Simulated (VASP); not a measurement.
# V3Sb2 (R-3m) in VASP: single point with PBEsol

Aim: the single point of V3Sb2 with PBEsol.

Everything below comes from runs of VASP 6.6.1. Logs are shortened: lines on timing, memory, paths and dates and some standing lists are left out, and cuts for length are marked.

**1. The cell of the first run**

Symmetry: R-3m, No. 166, trigonal system. Conventional cell: a = 5.505 Å, b = 5.505 Å, c = 20.327 Å, α = 90.00°, β = 90.00°, γ = 120.00°. V (site symmetry m) has 6 V at 2.62 to 2.89 Å and 5 Sb at 2.75 to 2.83 Å within 3.5 Å. Within 3.6 Å of Sb (site symmetry 3m) lie 9 V at 2.75 to 2.83 Å. Sb (site symmetry 3m) has 6 V at 2.75 to 2.77 Å and 3 Sb at 3.18 Å within 3.6 Å.

**2. Single point, PBEsol, collinear spin, ferromagnetic start**

File INCAR:

```
SYSTEM = V3Sb2
  ALGO = Normal
  EDIFF = 1E-6
  ENCUT = 520
  GGA = PS
  ISIF = 2
  ISMEAR = 0
  ISPIN = 2
  KPAR = 4
  LASPH = .TRUE.
  LCHARG = .FALSE.
  LMAXMIX = 4
  LORBIT = 11
  LREAL = .FALSE.
  LWAVE = .FALSE.
  MAGMOM = 2 2 2 2 2 2 0 0 0 0
  NBANDS = 64
  NELM = 150
  PREC = Accurate
  SIGMA = 0.1
```

File KPOINTS:

```
k-points
0
G
  6 6 6
  0 0 0
```

File POSCAR:

```
V3Sb2
1.0
    2.7525426209      1.5891812232      6.7757537157
   -2.7525426209      1.5891812232      6.7757537157
    0.0000000000     -3.1783624463      6.7757537157
V Sb
6 4
Direct
    0.6028366100      0.1274830000      0.6028366100
    0.6028366100      0.6028366100      0.1274830000
    0.1274830000      0.6028366100      0.6028366100
    0.8725170000      0.3971633900      0.3971633900
    0.3971633900      0.8725170000      0.3971633900
    0.3971633900      0.3971633900      0.8725170000
    0.1097455600      0.1097455600      0.1097455600
    0.8902544400      0.8902544400      0.8902544400
    0.3311160700      0.3311160700      0.3311160700
    0.6688839300      0.6688839300      0.6688839300
```

Potentials or basis: VASP PAW PBE potentials, release 64 (V_sv, Sb).

On the command line:

```console
$ cat potpaw_PBE.64/V_sv/POTCAR potpaw_PBE.64/Sb/POTCAR > POTCAR
$ mpirun -np 4 vasp_std > vasp.out
```

OUTCAR:

```text
SYSTEM = V3Sb2
   EDIFF = 1E-6
   ENCUT = 520
   GGA = PS
   ISIF = 2
   ISMEAR = 0
   ISPIN = 2
   LASPH = .TRUE.
   LORBIT = 11
   LREAL = .FALSE.
   NELM = 150
   PREC = Accurate

 ion  position               nearest neighbor table
   1  0.603  0.127  0.603-   3 2.62   2 2.62   6 2.72   4 2.72   7 2.75   7 2.75   9 2.75  10 2.77
                             8 2.83   3 2.89   2 2.89
   2  0.603  0.603  0.127-   1 2.62   3 2.62   4 2.72   5 2.72   7 2.75   7 2.75   9 2.75  10 2.77
                             8 2.83   1 2.89   3 2.89
   3  0.127  0.603  0.603-   1 2.62   2 2.62   6 2.72   5 2.72   7 2.75   7 2.75   9 2.75  10 2.77
                             8 2.83   1 2.89   2 2.89
   4  0.873  0.397  0.397-   5 2.62   6 2.62   2 2.72   1 2.72   8 2.75   8 2.75  10 2.75   9 2.77
                             7 2.83   5 2.89   6 2.89
   5  0.397  0.873  0.397-   4 2.62   6 2.62   2 2.72   3 2.72   8 2.75   8 2.75  10 2.75   9 2.77
                             7 2.83   4 2.89   6 2.89
   6  0.397  0.397  0.873-   4 2.62   5 2.62   1 2.72   3 2.72   8 2.75   8 2.75  10 2.75   9 2.77
                             7 2.83   4 2.89   5 2.89
   7  0.110  0.110  0.110-   2 2.75   2 2.75   1 2.75   3 2.75   1 2.75   3 2.75   4 2.83   5 2.83
                             6 2.83
   8  0.890  0.890  0.890-   6 2.75   6 2.75   4 2.75   5 2.75   4 2.75   5 2.75   1 2.83   3 2.83
                             2 2.83
   9  0.331  0.331  0.331-   1 2.75   3 2.75   2 2.75   4 2.77   5 2.77   6 2.77  10 3.18  10 3.18
                            10 3.18
  10  0.669  0.669  0.669-   4 2.75   5 2.75   6 2.75   3 2.77   1 2.77   2 2.77   9 3.18   9 3.18
                             9 3.18

  LATTYP: Found a trigonal (rhomboedric) cell.
 ALAT       =     7.4841717148
 COS(alpha) =     0.7294730016

  Lattice vectors:

 A1 = (   2.7525426209,   1.5891812232,   6.7757537157)
 A2 = (  -2.7525426209,   1.5891812232,   6.7757537157)
 A3 = (   0.0000000000,  -3.1783624463,   6.7757537157)

Analysis of symmetry for initial positions (statically):
=====================================================================
 Subroutine PRICEL returns:
 Original cell was already a primitive cell.

 Routine SETGRP: Setting up the symmetry group for a
 trigonal (rhombohedral) supercell.

 Subroutine GETGRP returns: Found 12 space group operations
 (whereof 12 operations were pure point group operations)
 out of a pool of 12 trial point group operations.

The static configuration has the point symmetry D_3d.

Analysis of symmetry for dynamics (positions and initial velocities):
=====================================================================
 Subroutine PRICEL returns:
 Original cell was already a primitive cell.

 Routine SETGRP: Setting up the symmetry group for a
 trigonal (rhombohedral) supercell.

 Subroutine GETGRP returns: Found 12 space group operations
 (whereof 12 operations were pure point group operations)
 out of a pool of 12 trial point group operations.

The dynamic configuration has the point symmetry D_3d.

Analysis of structural, dynamic, and magnetic symmetry:
=====================================================================
 Subroutine PRICEL returns:
 Original cell was already a primitive cell.

 Routine SETGRP: Setting up the symmetry group for a
 trigonal (rhombohedral) supercell.

 Subroutine GETGRP returns: Found 12 space group operations
 (whereof 12 operations were pure point group operations)
 out of a pool of 12 trial point group operations.

The overall configuration has the point symmetry D_3d.

 Subroutine INISYM returns: Found 12 space group operations
 (whereof 12 operations are pure point group operations),
 and found     1 'primitive' translations

----------------------------------------------------------------------------------------

                                     Primitive cell

  volume of cell :     177.8346

  direct lattice vectors                    reciprocal lattice vectors
     2.752542621  1.589181223  6.775753716     0.181650230  0.104875809  0.049195019
    -2.752542621  1.589181223  6.775753716    -0.181650230  0.104875809  0.049195019
     0.000000000 -3.178362446  6.775753716     0.000000000 -0.209751618  0.049195019

  length of vectors
     7.484171715  7.484171715  7.484171715     0.215443476  0.215443476  0.215443476

  position of ions in fractional coordinates (direct lattice)
     0.602836610  0.127483000  0.602836610
     0.602836610  0.602836610  0.127483000
     0.127483000  0.602836610  0.602836610
     0.872517000  0.397163390  0.397163390
     0.397163390  0.872517000  0.397163390
     0.397163390  0.397163390  0.872517000
[... 91 lines left out ...]
   EDIFFG = 0.1E-04   stopping-criterion for IOM
   NSW    =      0    number of steps for IOM
   IBRION =     -1    ionic relax: 0-MD 1-quasi-New 2-CG
   NFREE  =      0    steps in history (QN), initial steepest desc. (CG)
   ISIF   =      2    stress and relaxation
   ISYM   =      2    0-nonsym 1-usesym 2-fastsym
   POTIM  = 0.5000    time-step for ionic-motion
   TEBEG  =    0.0;   TEEND  =   0.0 temperature during run
   PSTRESS=    0.0 pullay stress
   NELECT =      98.0000    total number of electrons
   NUPDOWN=      -1.0000    fix difference up-down
   EMIN   =  10.00;   EMAX   =-10.00  energy-range for DOS
   EFERMI =   0.00;   METHOD = LEGACY
   ISMEAR =     0;   SIGMA  =   0.10  broadening in eV -4-tet -1-fermi 0-gaus
   EFERMI_NEDOS =   21; number of points for ismear=-14 and -15
   IALGO  =     38    algorithm
   IMIX   =      4    mixing-type and parameters
     AMIX     =   0.40;   BMIX     =  1.00
     AMIX_MAG =   1.60;   BMIX_MAG =  1.00
  volume/ion in A,a.u.               =      17.78       120.01
  Fermi-wavevector in a.u.,A,eV,Ry     =   1.342182  2.536356 24.510249  1.801453
  Thomas-Fermi vector in A             =   2.470356
   LORBIT       =     11    0 simple, 1 ext, 2 COOP (PROOUT), +10 PAW based schemes
   GGA     = PS    functional components
   LHFCALC =     F    Hartree Fock is set to
   AEXX    =    0.0000 exact exchange contribution
   IVDW    =     0    specifies the selected vdW correction
   LEPSILON=     F    determine dielectric tensor
   LRPA    =     F    only Hartree local field effects (RPA)
 spin polarized calculation
 Gauss-broadening in eV      SIGMA  =   0.10
  energy-cutoff  :      520.00
  volume of cell :      177.83
 maximum number of plane-waves:      4814
   NGX = 27   NGY = 27   NGZ = 27

 number of electron      97.9999997 magnetization       0.0022936

 number of electron      97.9999997 magnetization      -0.0004238

 Free energy of the ion-electron system (eV)
  ---------------------------------------------------
  ext. energy  EPLUGINS =         0.00000000
  ---------------------------------------------------
  free energy    TOTEN  =       -77.83816508 eV

  energy without entropy =      -77.77903276  energy(sigma->0) =      -77.80859892

 E-fermi :   9.7429     XC(G=0): -11.7153

 val. band max:        9.7419861549   @ k =  -0.3333   0.1667  -0.0000
 cond. band min:       9.7444589466   @ k =   0.3333   0.0000   0.0000
 fundamental gap:      0.0024727917
 Fermi energy:         9.7429287185

 spin component 1

 k-point     1 :       0.0000    0.0000    0.0000
  band No.  band energies     occupation
      1     -54.0700      1.00000
      2     -54.0188      1.00000
      3     -53.9790      1.00000
      4     -53.9790      1.00000
      5     -53.9543      1.00000
      6     -53.9543      1.00000
[... 1525 lines left out ...]
     60      11.5010      0.00000
     61      11.5778      0.00000

 [... further k-points ...]

 spin component 2

 k-point     1 :       0.0000    0.0000    0.0000
  band No.  band energies     occupation
      1     -54.0701      1.00000
      2     -54.0188      1.00000
      3     -53.9790      1.00000
      4     -53.9790      1.00000
      5     -53.9544      1.00000
      6     -53.9544      1.00000
[... 1525 lines left out ...]
     60      11.5009      0.00000
     61      11.5778      0.00000

 [... further k-points ...]

 [bands above 61 left out]

------------------------ aborting loop because EDIFF is reached ----------------------------------------

  FORCE on cell =-STRESS in cart. coord.  units (eV):
  Direction    XX          YY          ZZ          XY          YZ          ZX
  --------------------------------------------------------------------------------------
  -------------------------------------------------------------------------------------
  Total       -4.3338695     -4.3338695     -3.4461195      0.0000000     -0.0000000      0.0000000
  in kB      -39.0454176    -39.0454176    -31.0473526      0.0000000     -0.0000000      0.0000000
  external PRESSURE =     -36.3793959 kB  Pullay stress =       0.0000000 kB

 VOLUME and BASIS-vectors are now :
 -----------------------------------------------------------------------------
  energy-cutoff  :      520.00
  volume of cell :      177.83
      direct lattice vectors                 reciprocal lattice vectors
     2.752542621  1.589181223  6.775753716     0.181650230  0.104875809  0.049195019
    -2.752542621  1.589181223  6.775753716    -0.181650230  0.104875809  0.049195019
     0.000000000 -3.178362446  6.775753716     0.000000000 -0.209751618  0.049195019

 POSITION                                       TOTAL-FORCE (eV/Angst)
 -----------------------------------------------------------------------------------
      1.30843     -0.75542      9.03314        -0.095486      0.055129     -0.094316
      0.00000      1.51085      9.03314         0.000000     -0.110258     -0.094316
     -1.30843     -0.75542      9.03314         0.095486      0.055129     -0.094316
      1.30843      0.75542     11.29412        -0.095486     -0.055129      0.094316
     -1.30843      0.75542     11.29412         0.095486     -0.055129      0.094316
      0.00000     -1.51085     11.29412         0.000000      0.110258      0.094316
      0.00000      0.00000      2.23083         0.000000      0.000000      0.064217
      0.00000      0.00000     18.09643         0.000000     -0.000000     -0.064217
      0.00000      0.00000      6.73068         0.000000      0.000000      0.047422
      0.00000      0.00000     13.59658         0.000000     -0.000000     -0.047422
 -----------------------------------------------------------------------------------
    total drift:                               -0.000000     -0.000000      0.000000

  FREE ENERGIE OF THE ION-ELECTRON SYSTEM (eV)
  ---------------------------------------------------
  free  energy   TOTEN  =       -77.8381650823 eV

  energy  without entropy=      -77.7790327628  energy(sigma->0) =      -77.80859892

 total charge

# of ion       s       p       d       tot
------------------------------------------
    1        2.265   6.193   3.141  11.599
    2        2.265   6.193   3.141  11.599
    3        2.265   6.193   3.141  11.599
    4        2.265   6.193   3.141  11.599
    5        2.265   6.193   3.141  11.599
    6        2.265   6.193   3.141  11.599
    7        1.091   1.384   0.074   2.549
    8        1.091   1.384   0.074   2.549
    9        1.122   1.317   0.061   2.500
   10        1.122   1.317   0.061   2.500
--------------------------------------------------
tot         18.017  42.558  19.117  79.691

 magnetization (x)

# of ion       s       p       d       tot
------------------------------------------
    1       -0.000  -0.000  -0.000  -0.000
    2       -0.000  -0.000  -0.000  -0.000
    3       -0.000  -0.000  -0.000  -0.000
    4       -0.000  -0.000  -0.000  -0.000
    5       -0.000  -0.000  -0.000  -0.000
    6       -0.000  -0.000  -0.000  -0.000
    7        0.000  -0.000   0.000  -0.000
    8        0.000  -0.000   0.000  -0.000
    9        0.000  -0.000  -0.000  -0.000
   10        0.000  -0.000  -0.000  -0.000
--------------------------------------------------
tot         -0.000  -0.000  -0.000  -0.000
```

Run time: 7.6 min. Hardware: 4 MPI ranks of Intel Xeon Platinum 8259CL at 2.50GHz (Skylake/Cascade Lake), shared host; peak memory 0.91 GiB.

Results:

```yaml
Free_energy: -77.8382 eV
Pressure: -3.6 GPa
Largest_force: 0.145 eV/Å
Band_gap_on_the_k_mesh: zero (filled and empty bands overlap)
Net_moment: 0.00 μB per cell
Valence_electrons_inside_the_program's_atomic_spheres: V 11.60; Sb 2.55, 2.50 (each value once)
```

Forces on the atoms (eV/Å):
```
V   -0.095  0.055 -0.094
V    0.000 -0.110 -0.094
V    0.095  0.055 -0.094
V   -0.095 -0.055  0.094
V    0.095 -0.055  0.094
V    0.000  0.110  0.094
Sb   0.000  0.000  0.064
Sb   0.000  0.000 -0.064
Sb   0.000  0.000  0.047
Sb   0.000  0.000 -0.047
```

Levels at points of the mesh, in eV from the Fermi level:
Spin up:
| k point | band 47 | band 48 | band 49 | band 50 | band 51 | band 52 |
| --- | --- | --- | --- | --- | --- | --- |
| (0.00, 0.00, 0.00) | -0.65 | -0.65 | -0.57 | 0.45 | 1.00 | 1.00 |
| (0.50, 0.00, 0.00) | -0.23 | -0.20 | -0.11 | -0.10 | 0.62 | 0.70 |
| (0.50, 0.50, 0.00) | -0.46 | -0.15 | -0.03 | 0.12 | 0.22 | 0.54 |
| (0.50, 0.50, 0.50) | -0.98 | -0.51 | -0.51 | 0.49 | 0.96 | 0.96 |
Spin down:
```csv
k point,band 47,band 48,band 49,band 50,band 51,band 52
"(0.00, 0.00, 0.00)",-0.65,-0.65,-0.57,0.45,1.00,1.00
"(0.50, 0.00, 0.00)",-0.23,-0.20,-0.11,-0.10,0.62,0.70
"(0.50, 0.50, 0.00)",-0.46,-0.15,-0.03,0.12,0.22,0.54
"(0.50, 0.50, 0.50)",-0.98,-0.51,-0.51,0.49,0.96,0.96
```

Caveat: the cell stands under tension; the moments typed at the start vanished in this run; the PAW data sets were made with another functional, which shifts forces and pressure a little; spin-orbit coupling is left out, which moves the levels of the heavy elements.
